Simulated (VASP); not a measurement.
LaRh3C, 5 atoms in the cell. Symmetry: Pm-3m, No. 221, cubic system. The conventional cell has a = 4.211 Å, b = 4.211 Å, c = 4.211 Å, α = 90.00°, β = 90.00°, γ = 90.00°. Around La (site symmetry m-3m) lie 12 Rh at 2.98 Å. Around Rh (site symmetry 4/mmm) lie 2 C at 2.11 Å. C (site symmetry m-3m) has 6 Rh at 2.11 Å as nearest neighbours. The cell is a database's computed one. The cell isn't the ideal one: relaxed again under DFT PBE+D3(BJ), scalar-relativistic, plane waves, PAW.

* Program: VASP 6.6.1
* Task: single point
* Functional: PBE
* Dispersion: D3(BJ)
* Potentials or basis: VASP PAW PBE potentials, release 64 (La, Rh_pv, C)
* Cutoff: 520 eV
* k mesh: 8 × 8 × 8
* Occupations: gaussian, width 0.1 eV
* Spin: no spin polarisation
* Dipole correction: no
* Further INCAR settings: ALGO = Normal; EDIFF = 1e-07; NBANDS = 38

Potentials or basis: VASP PAW PBE potentials, release 64 (La, Rh_pv, C).

Run with:

```bash
$ cat potpaw_PBE.64/La/POTCAR potpaw_PBE.64/Rh_pv/POTCAR potpaw_PBE.64/C/POTCAR > POTCAR
$ mpirun -np 1 vasp_std > vasp.out
```

Hardware: 1 thread of AMD EPYC 9R14 (Zen 4), on a shared host.

Estimate the wall time of this run.

Wall time 85 s on 1 thread of AMD EPYC 9R14 (Zen 4) (shared host), peak memory 0.22 GiB. Counts: scf iterations 18, k points 35.
